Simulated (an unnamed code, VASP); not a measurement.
# CaHCl in two plane-wave programs

One calculation is typed for both programs; each brings its own data sets. How far apart do they land? The cell is taken from a series of runs on this material, whose earlier steps may have relaxed, scaled, displaced or heated it; both programs get it as it stands.

Program: the unnamed code. Level of theory: plane waves, with VASP 6.6.1 beside it; HSE06. Results are calculated unless marked as measured.

### 1. Starting point

Symmetry: P4/nmm, No. 129, tetragonal system. The conventional cell has a = 3.851 Å, b = 3.851 Å, c = 7.661 Å, α = 90.00°, β = 90.00°, γ = 90.00°. Nearest to Ca lie 4 H at 2.34 Å and 4 Cl at 2.92 Å. H has 4 Ca at 2.34 Å nearest. Cl has 4 Ca at 2.92 Å nearest. Farther neighbours and most contacts between anions are not listed.

### 2. VASP: single point, HSE06

A single point takes one fixed geometry, so differences don't come from the geometry; what else differs is listed under the comparison.

Lines of VASP's logs that name or quote its potential files are left out.

The run reads the wave functions of an earlier VASP run, which isn't shown here.

INCAR reads:

```
SYSTEM = CaHCl
PREC = Accurate
ENCUT = 400
EDIFF = 1E-06
NELM = 100
ISMEAR = 0
SIGMA = 0.01
LREAL = .FALSE.
ALGO = Normal
LHFCALC = .TRUE.
AEXX = 0.25
GGA = PE
HFSCREEN = 0.208
LASPH = .TRUE.
NBANDS = 24
PRECFOCK = Fast
LORBIT = 11
LWAVE = .FALSE.
LCHARG = .FALSE.
KPAR = 4
NCORE = 2
ISIF = 2
```

POSCAR reads:

```
CaHCl
1.0
    3.8510000000      0.0000000000      0.0000000000
    0.0000000000      3.8510000000      0.0000000000
    0.0000000000      0.0000000000      7.6610000000
Ca H Cl
2 2 2
Direct
    0.0000000000      0.5000000000      0.1205410530
    0.5000000000      0.0000000000      0.7750339372
    0.0000000000      0.0000000000      0.9477874951
    0.5000000000      0.5000000000      0.9477874951
    0.0000000000      0.5000000000      0.6384177400
    0.5000000000      0.0000000000      0.2571572502
```

KPOINTS reads:

```
Automatic mesh
0
Gamma
4 4 2
0 0 0
```

PAW data sets: Ca_sv, H and Cl (PBE family, release 64).

Run with:

```
mpirun -np 8 vasp_std
```

Numbers of over 12 decimals in the logs are rounded to 6 here.

Output:

```text
[banner, memory and clock lines left out]
running    8 mpi-ranks, on    1 nodes
 distrk:  each k-point on    2 cores,    4 groups
 distr:  one band on    2 cores,    1 groups

 POSCAR found type information on POSCAR CaH Cl
 POSCAR found :  3 types and       6 ions
 LDA part: xc-table for (Slater+PW92), standard interpolation
 found WAVECAR, reading the header
 POSCAR, INCAR and KPOINTS ok, starting setup
 FFT: planning ... GRIDC
 FFT: planning ... GRID_SOFT
 FFT: planning ... GRID
 reading WAVECAR
 the WAVECAR file was read successfully
 initial charge from wavefunction
 entering main loop
       N       E                     dE             d eps       ncg     rms          rms(c)
DAV:   1    -0.262331417305E+02   -0.26233E+02   -0.76270E-01   696   0.478E+00    0.816E-01
DAV:   2    -0.262410370497E+02   -0.78953E-02   -0.38270E-02   816   0.124E+00    0.449E-01
DAV:   3    -0.262377525366E+02    0.32845E-02   -0.35791E-03   768   0.466E-01    0.275E-01
DAV:   4    -0.262368825240E+02    0.87001E-03   -0.19737E-03   840   0.261E-01    0.174E-01
DAV:   5    -0.262367061329E+02    0.17639E-03   -0.58750E-04  1024   0.112E-01    0.106E-01
DAV:   6    -0.262366479913E+02    0.58142E-04   -0.87148E-05   920   0.453E-02    0.587E-02
DAV:   7    -0.262366263730E+02    0.21618E-04   -0.22680E-05   752   0.242E-02    0.329E-02
DAV:   8    -0.262366188058E+02    0.75671E-05   -0.52335E-06   664   0.155E-02    0.185E-02
DAV:   9    -0.262366162503E+02    0.25555E-05   -0.18750E-06   520   0.100E-02    0.109E-02
DAV:  10    -0.262366155609E+02    0.68941E-06   -0.12798E-06   528   0.685E-03
   1 F= -.26236616E+02 E0= -.26236616E+02  d E =-.932084E-36
```

From OUTCAR (step 2):

```text
ion  position               nearest neighbor table
   1  0.000  0.500  0.121-   6 2.92   6 2.92   6 2.92   6 2.92
   2  0.500  0.000  0.775-   5 2.92   5 2.92   5 2.92   5 2.92
   3  0.000  0.000  0.948-
   4  0.500  0.500  0.948-
   5  0.000  0.500  0.638-   2 2.92   2 2.92   2 2.92   2 2.92
   6  0.500  0.000  0.257-   1 2.92   1 2.92   1 2.92   1 2.92

  LATTYP: Found a simple tetragonal cell.
 ALAT       =     3.8510000000
 C/A-ratio  =     1.9893534147

 Subroutine GETGRP returns: Found 16 space group operations
 (whereof  4 operations were pure point group operations)

The static configuration has the point symmetry C_2v.
 The point group associated with its full space group is D_4h.

 Found     12 irreducible k-points:

   k-points           NKPTS =     12   k-points in BZ     NKDIM =     32   number of bands    NBANDS=     24

   dimension x,y,z NGX =    28 NGY =   28 NGZ =   50
   dimension x,y,z NGXF=    56 NGYF=   56 NGZF=  100

   ENCUT  =  400.0 eV  29.40 Ry    5.42 a.u.   6.28  6.28 12.49*2*pi/ulx,y,z

   NELECT =      36.0000    total number of electrons

 k-points in reciprocal lattice and weights: Automatic mesh
   0.00000000  0.00000000  0.00000000       0.031
   0.25000000  0.00000000  0.00000000       0.125
   0.50000000  0.00000000  0.00000000       0.062
   0.25000000  0.25000000  0.00000000       0.125
   0.50000000  0.25000000  0.00000000       0.125
   0.50000000  0.50000000  0.00000000       0.031
   0.00000000  0.00000000  0.50000000       0.031
   0.25000000  0.00000000  0.50000000       0.125
   0.50000000  0.00000000  0.50000000       0.062
   0.25000000  0.25000000  0.50000000       0.125
   0.50000000  0.25000000  0.50000000       0.125
   0.50000000  0.50000000  0.50000000       0.031

  exchange ACFDT corr.  =         0.00000000  see jH, gK, PRB 81, 115126

 average (electrostatic) potential at core
       1 -42.0548       2 -42.0548       3 -27.8828       4 -27.8828       5 -89.4589
       6 -89.4589

 E-fermi :   0.4850

 k-point     1 :       0.0000    0.0000    0.0000
  band No.  band energies     occupation
    ...
     14      -1.9250      2.00000
     15      -1.7027      2.00000
     16      -1.7027      2.00000
     17      -1.0252      2.00000
     18       0.3934      2.00000
     19       5.6553      0.00000
     20       6.9467      0.00000
     21       6.9762      0.00000
     22       7.0345      0.00000
     23       7.0717      0.00000
    ...

 k-point     2 :       0.2500    0.0000    0.0000
  band No.  band energies     occupation
    ...
     14      -1.9389      2.00000
     15      -1.8529      2.00000
     16      -1.7898      2.00000
     17      -0.5128      2.00000
     18       0.2001      2.00000
     19       6.2540      0.00000
     20       6.3153      0.00000
     21       6.8490      0.00000
     22       6.8548      0.00000
     23       7.3788      0.00000
    ...

 k-point     3 :       0.5000    0.0000    0.0000
  band No.  band energies     occupation
    ...
     14      -2.4578      2.00000
     15      -1.9163      2.00000
     16      -1.9163      2.00000
     17      -0.1618      2.00000
     18      -0.1618      2.00000
     19       6.3528      0.00000
     20       6.3528      0.00000
     21       7.3920      0.00000
     22       7.3920      0.00000
     23       7.4093      0.00000
    ...

  Total       -1.7639449     -1.7639449     -0.1662151      0.0000000      0.0000000      0.0000000
  in kB      -24.8750000    -24.8750000     -2.3439514      0.0000000      0.0000000      0.0000000
  external PRESSURE =     -17.3646505 kB  Pullay stress =       0.0000000 kB

  energy-cutoff  :      400.00
  volume of cell :      113.61
      direct lattice vectors                 reciprocal lattice vectors
     3.851000000  0.000000000  0.000000000     0.259672812  0.000000000  0.000000000
     0.000000000  3.851000000  0.000000000     0.000000000  0.259672812  0.000000000
     0.000000000  0.000000000  7.661000000     0.000000000  0.000000000  0.130531262

 POSITION                                       TOTAL-FORCE (eV/Angst)
 -----------------------------------------------------------------------------------
      0.00000      1.92550      0.92347         0.000000     -0.000000     -0.270214
      1.92550      0.00000      5.93753        -0.000000      0.000000      0.270214
      0.00000      0.00000      7.26100         0.000000     -0.000000      0.000000
      1.92550      1.92550      7.26100        -0.000000     -0.000000      0.000000
      0.00000      1.92550      4.89092        -0.000000     -0.000000     -0.323236
      1.92550      0.00000      1.97008        -0.000000      0.000000      0.323236
 -----------------------------------------------------------------------------------
    total drift:                                0.000001      0.000001      0.000115

  FREE ENERGIE OF THE ION-ELECTRON SYSTEM (eV)
  ---------------------------------------------------
  free  energy   TOTEN  =       -26.2366155609 eV

  energy  without entropy=      -26.2366155609  energy(sigma->0) =      -26.23661556

 total charge
# of ion       s       p       d       tot
------------------------------------------
    1        2.020   5.853   0.187   8.060
    2        2.020   5.853   0.187   8.060
    3        0.554   0.001   0.000   0.555
    4        0.554   0.001   0.000   0.555
    5        1.585   3.585   0.000   5.170
    6        1.585   3.585   0.000   5.170
--------------------------------------------------
tot          8.318  18.878   0.374  27.570

[... 3 further parts left out ...]
```

The k-mesh is coarse for exact exchange; levels may shift by about 0.1 eV on a finer one.

### 3. The unnamed code: single point, HSE06

The unnamed code runs on its default PAW (the set named soft_2) files.

The same cell, functional and mesh now go to the unnamed code.

input.yaml reads:

```yaml
crystal:
  lattice:
    - [3.851, 0.0, 0.0]
    - [0.0, 3.851, 0.0]
    - [0.0, 0.0, 7.661]
  atoms:
    - { symbol: Ca, position: [1.0, 0.5, 0.120541053] }
    - { symbol: Ca, position: [0.5, 1.0, 0.7750339372] }
    - { symbol: H, position: [0.0, 0.0, 0.9477874951] }
    - { symbol: H, position: [0.5, 0.5, 0.9477874951] }
    - { symbol: Cl, position: [0.0, 0.5, 0.63841774] }
    - { symbol: Cl, position: [0.5, 0.0, 0.2571572502] }
kpoints:
  mp_grid: { grid: [4, 4, 2] }
hamiltonian:
  xc: hse06
scf:
  occupations: { method: fixed }
  n_extra_bands: 6
  lower_state_search: "off"
  convergence: { dr2_threshold: 1.0e-09 }
output:
  eigenvalues: true
basis:
  ecutwfc: 650
```

Run with:

```
dft run input.yaml --threads 24 --pin off --max-ram 44236MiB --backend cpu --events-out ev --progress --plain --runs-dir out
```

Output:

```text
scf.n_extra_bands = 6 over 18 filled bands (N_el = 36.0): the run solves 24 bands
Engine: dft, x86_64-unknown-linux-gnu
Pseudopotentials: kind: paw
Pseudopotential: Ca, paw, valence charge 10, recommended cutoff 420 eV (normal), Ca.paw
Pseudopotential: H, paw, valence charge 1, recommended cutoff 420 eV (normal), H.paw
Pseudopotential: Cl, paw, valence charge 7, recommended cutoff 420 eV (normal), Cl.paw
Functional definition: HSE06
  parameter a = 0.25
  parameter omega = 0.11/bohr
  exchange = pbe_x - a*pbe_x_sr(omega) + a*exact_x_sr(omega)
  correlation = pbe_c
davidson cushion auto → on  (no smearing: the cushion is to keep the highest requested band from converging to the state above it; pin scf.eigensolver.cushion to override)
Crystal: 6 atoms, lattice volume = 113.614 Å³
Basis set: ecut = 650 eV, 4211 PW (Γ)
Bands: 24, of which v1, the nominal top of the filled ones, is band 18 counted from 1 (17 counted from 0)
Symmetry: 16 space group operations
Space group: P4/nmm (ITA 129), of the structure as read, at distance tolerance 4.8e-5 Å
k-points: 12 of 32
Non-local potential: Ca, projectors of the file, l = 0: 3, l = 1: 2, l = 2: 2
Non-local potential: H, projectors of the file, l = 0: 2, l = 1: 1
Non-local potential: Cl, projectors of the file, l = 0: 2, l = 1: 2, l = 2: 2
PAW form: soft (Blöchl's): semilocal exchange-correlation on the pseudo side does not see the compensation charge
PAW frozen core: Ca, regenerated for the run's functional, and the local potential with it (the file was generated under x = pbe(κ = 0.804, μ = 0.219515), c = pbe(β = 0.066725))
PAW frozen core: Cl, regenerated for the run's functional, and the local potential with it (the file was generated under x = pbe(κ = 0.804, μ = 0.219515), c = pbe(β = 0.066725))
PAW one-centre angular grid: Ca, 110 points (default); XC on 64 Gauss nodes
PAW one-centre angular grid: H, 110 points (default); XC on 64 Gauss nodes
PAW one-centre angular grid: Cl, 110 points (default); XC on 64 Gauss nodes
Initial density: superposition of atomic densities (neutral atoms: chi_scale 0, normalization atom), corrected by the library's trained network
Initial wavefunctions: pseudopotential atomic-orbital guess
Functional: x = pbe(κ = 0.804, μ = 0.219515), c = pbe(β = 0.066725), warm-up for x = pbe(κ = 0.804, μ = 0.219515) + 0.25 (exact − pbe) at short range (hse, ω = 0.207870 Å⁻¹), c = pbe(β = 0.066725); HSE06 as pw.x's `hse` composes it (authors' and Libxc's form: `xc: wpbeh`)
SCF iter   1: F=—  HF=-5833.433483 eV  |F-HF|=—  |Δ(HF+E_count)|=         —  Δρ=1.04e-3  dr2=1.02e-3  ethr=1.77e-3  ⟨swp⟩=12.1  Hψ=1676  notcnv=0  reapply=1
preconditioner: auto → none  [insulator: Δε(μ)=3.952 eV  Ē_g=9.887 eV  n_scr=16 (ndim 8)  ℏωp=15.6 eV  f_vac=0.031]
SCF iter   2: F=—  HF=-5833.435112 eV  |F-HF|=—  |Δ(HF+E_count)|=   1.63e-3  Δρ=5.56e-4  dr2=2.73e-4  ethr=2.85e-6  ⟨swp⟩=6.8  Hψ=1183  notcnv=0  defer=6
SCF iter   3: F=-5833.435357 eV  HF=-5833.435258 eV  |F-HF|=9.87e-5  |Δ(HF+E_count)|=   1.46e-4  Δρ=2.90e-4  dr2=5.02e-5  ethr=7.59e-7  ⟨swp⟩=4.8  Hψ=854  notcnv=0  defer=2
SCF 1 stopped early in 3 iterations: F = -5833.435357 eV  dr2 = 5.02e-5
  greatest PAW one-centre occupation: 0.995 electrons in one spin orbital (limit 2), on the Ca atom at site 1 (counted from 0), in its partial waves of l = 0
Initial density: handed on by an earlier stage of this run
Initial wavefunctions: those handed on with the density
Functional: x = pbe(κ = 0.804, μ = 0.219515) + 0.25 (exact − pbe) at short range (hse, ω = 0.207870 Å⁻¹), c = pbe(β = 0.066725); HSE06 as pw.x's `hse` composes it (authors' and Libxc's form: `xc: wpbeh`)
Exchange kernel: α = 0.2500, screened, ω = 0.2079 Å⁻¹, Wigner–Seitz truncation, v(0) = 1030.7561 eV·Å³, q-mesh 4×4×2, nearest image of the exchange supercell L = 15.32 Å, pair-density grid 36×36×64, without the augmentation charges, whose exchange is taken in its separable form by FFT convolution over the k-point mesh (the finest that the files' search goes to), smooth part of the exact exchange by density-matrix convolution
Frozen-core exchange: fock
SCF iter   1: F=—  HF=-5836.778508 eV  |F-HF|=—  |Δ(HF+E_count)|=         —  Δρ=3.54e-3  dr2=2.16e-2  ethr=1.39e-6  ⟨swp⟩=9.6  Hψ=1785  notcnv=0
preconditioner: auto → none  [insulator: Δε(μ)=5.174 eV  Ē_g=11.959 eV  n_scr=16 (ndim 8)  ℏωp=15.6 eV  f_vac=0.033]
SCF iter   2: F=—  HF=-5836.769302 eV  |F-HF|=—  |Δ(HF+E_count)|=   9.21e-3  Δρ=1.53e-3  dr2=2.64e-3  ethr=1.39e-6  ⟨swp⟩=6.0  Hψ=1207  notcnv=0
SCF iter   3: F=—  HF=-5836.780566 eV  |F-HF|=—  |Δ(HF+E_count)|=   1.13e-2  Δρ=7.80e-4  dr2=9.67e-4  ethr=1.39e-6  ⟨swp⟩=5.4  Hψ=1146  notcnv=0
iter 4 solved again at ethr=6.60e-8 eV; its pass at ethr=1.39e-6 eV (dr2=2.38e-5 eV) is discarded
SCF iter   4: F=—  HF=-5836.780179 eV  |F-HF|=—  |Δ(HF+E_count)|=   3.87e-4  Δρ=1.75e-4  dr2=4.25e-5  ethr=6.60e-8  ⟨swp⟩=3.2  Hψ=1547  notcnv=0
SCF iter   5: F=—  HF=-5836.780441 eV  |F-HF|=—  |Δ(HF+E_count)|=   2.62e-4  Δρ=9.95e-5  dr2=1.63e-5  ethr=6.60e-8  ⟨swp⟩=5.8  Hψ=1060  notcnv=0
SCF iter   6: F=-5836.780434 eV  HF=-5836.780434 eV  |F-HF|=2.03e-7  |Δ(HF+E_count)|=   6.65e-6  Δρ=1.55e-5  dr2=5.70e-7  ethr=4.44e-8  ⟨swp⟩=4.0  Hψ=853  notcnv=0
SCF 2 stopped early in 6 iterations: F = -5836.780434 eV  dr2 = 5.70e-7
  greatest PAW one-centre occupation: 0.996 electrons in one spin orbital (limit 2), on the Ca atom at site 1 (counted from 0), in its partial waves of l = 0
hybrid outer 1: dexx = +1.391e-2 eV, tail = 1.08e-5 eV
Exchange kernel: α = 0.2500, screened, ω = 0.2079 Å⁻¹, Wigner–Seitz truncation, v(0) = 1030.7561 eV·Å³, q-mesh 4×4×2, nearest image of the exchange supercell L = 15.32 Å, pair-density grid 36×36×64, without the augmentation charges, whose exchange is taken in its separable form by FFT convolution over the k-point mesh (the finest that the files' search goes to), smooth part of the exact exchange by density-matrix convolution
Frozen-core exchange: fock
SCF iter   1: F=—  HF=-5836.780419 eV  |F-HF|=—  |Δ(HF+E_count)|=         —  Δρ=3.16e-5  dr2=7.59e-7  ethr=1.50e-7  ⟨swp⟩=5.8  Hψ=853  notcnv=0
preconditioner: auto → none  [insulator: Δε(μ)=5.122 eV  Ē_g=11.832 eV  n_scr=16 (ndim 8)  ℏωp=15.6 eV  f_vac=0.039]
iter 2 solved again at ethr=1.25e-10 eV; its pass at ethr=1.94e-9 eV (dr2=4.51e-8 eV) is discarded
SCF iter   2: F=—  HF=-5836.780419 eV  |F-HF|=—  |Δ(HF+E_count)|=   2.77e-7  Δρ=1.41e-5  dr2=6.97e-8  ethr=1.25e-10  ⟨swp⟩=3.2  Hψ=1529  notcnv=0  defer=1
SCF iter   3: F=—  HF=-5836.780419 eV  |F-HF|=—  |Δ(HF+E_count)|=   2.64e-7  Δρ=6.12e-6  dr2=3.20e-8  ethr=1.25e-10  ⟨swp⟩=7.0  Hψ=1009  notcnv=0  defer=16
SCF iter   4: F=-5836.780419 eV  HF=-5836.780419 eV  |F-HF|=1.19e-10  |Δ(HF+E_count)|=   1.25e-8  Δρ=6.21e-7  dr2=8.57e-10  ethr=8.65e-11  ⟨swp⟩=4.2  Hψ=819  notcnv=0
SCF 3 converged in 4 iterations: F = -5836.780419 eV  dr2 = 8.57e-10
hybrid outer 2: dexx = +3.764e-7 eV, tail = 4.83e-9 eV, Δε = 9.62e-4 eV (about 2.08e-5 eV left of the loop's levels)
the search or the solves at the SCF's close seem to have found levels that the self-consistency loop had missed (the run counts 1). By its estimate they hold under 1e-12 electrons; where the run keeps them, the occupations were computed again with them
hybrid SCF converged: 2 outer / 10 inner (+3 warm-up), last move |dexx| = 3.76e-7 eV, tail = 4.83e-9 eV
Stability not checked: this state was not tested for a lower state beside it, because the functional holds exact exchange (a hybrid, or Hartree-Fock), whose exchange loop this test does not read (fock_operator; see scf.lower_state_search)
Free energy (F): -5836.780419 eV
Frozen-core exchange: fock
Harris-Foulkes:  -5836.780419 eV  (|F-HF|=1.19e-10)
Internal energy: -5836.780419 eV  (E = F + TS)
E sigma→0 (E₀):  -5836.780419 eV
Fermi energy:    3.168293 eV
--- Per-component energies (eV) ---
  E_band       = -413.766570
  E_kinetic    = 905.046176
  E_local      = -2098.784406  (includes V_loc(G=0)·N_el)
  E_nonlocal   = 185.042958
  E_hartree    = 696.497886
  E_xc         = -407.481890
  E_vxc        = -486.655689  (∫ρ·V_xc dr)
  E_exx        = -91.560173  (= α·E_x^exact, valence–valence)
  E_paw        = -3049.052207  (= ΣΔE_a)
  E_vpaw       = -128.291042  (= ΣTr[D̂ρ^β])
  E_aug_tail   = 0.000006  (compensation charges beyond the density's cutoff)
  E_ewald      = -1975.962018
  E_core_change = -0.526751  (= ΣΔE_core)
  E_smearing   = -0.000000  (= −TS)
  E_closure    = 0.000000  (closes the sum)
  Σ components = -5836.780419   (vs F -5836.780419, Δ=0.00e0)
--- Band table (eV; the first three rows and the last of 12) ---
  k-point 0: bands = [... 14 lower, 1.0693, 1.0693, 1.7479, 3.1632, 8.4199, 9.7118, 9.7539, 9.8056, ... 2 higher]
  k-point 1: bands = [... 14 lower, 1.0792, 1.0792, 2.5556, 3.1683, 8.2890, 8.5537, 9.8649, 9.8649, ... 2 higher]
  k-point 2: bands = [... 14 lower, 0.9236, 0.9829, 2.2582, 2.9685, 9.0195, 9.0796, 9.6081, 9.6187, ... 2 higher]
  k-point 11: bands = [... 14 lower, 0.6957, 0.6957, 2.1320, 2.1320, 9.4393, 9.4393, 10.5685, 10.5685, ... 2 higher]
```

Run time: 4.6 s. Hardware: 24 threads of Intel Xeon 6975P-C (Granite Rapids), shared host; peak memory 3.2 GiB.

In the SCF lines HF is the Harris–Foulkes energy and dr2 the Hartree energy of the density residual, in eV; the loop may stop once dr2 is under the threshold and the program's other checks hold. Hψ counts applications of the Hamiltonian.

### 4. Side by side

Known differences besides the potentials themselves: exact exchange at q = 0 is treated differently, which shows on coarse meshes; VASP keeps PBE cores, the unnamed code makes them for the functional; fixed occupations in the unnamed code, narrow Gaussian smearing in VASP; the cutoff is 650 eV in the unnamed code and 400 eV in VASP; VASP takes a coarser grid for exact exchange (PRECFOCK = Fast). Total energies have different zeros and are not compared.

Compared:

| quantity | unnamed code | VASP | difference |
| --- | --- | --- | --- |
| gap on the k mesh (eV) | 5.121 | 5.125 | -0.004 |

A gap on the mesh is an upper bound, since the band edges may lie between its points.

### 5. What came out

| Quantity | Value |
| --- | --- |
| difference in gap on the k mesh (single point, HSE06) | -0.0040 eV |

The difference in gap on the k mesh is -0.0040 eV (single point, HSE06), within the 0.08 eV picked in this series as the mark of a large difference. How closely two codes agree says nothing of how well the functional describes the real material.

[Lines on the potential files, build, host, timing and source positions are cut from VASP's logs without a mark.]

[Logs are printed without paths, hosts, clocks, repeated set-up lines and the standing remarks that a program may print on its own settings, such as how far it seeks lower states.]

[Hosts, paths, dates, database ids (printed as entryN), source tags and the programs' standing remarks are cut or masked in the printed files.]

[VASP runs that did not converge can be left out without a line of their own.]
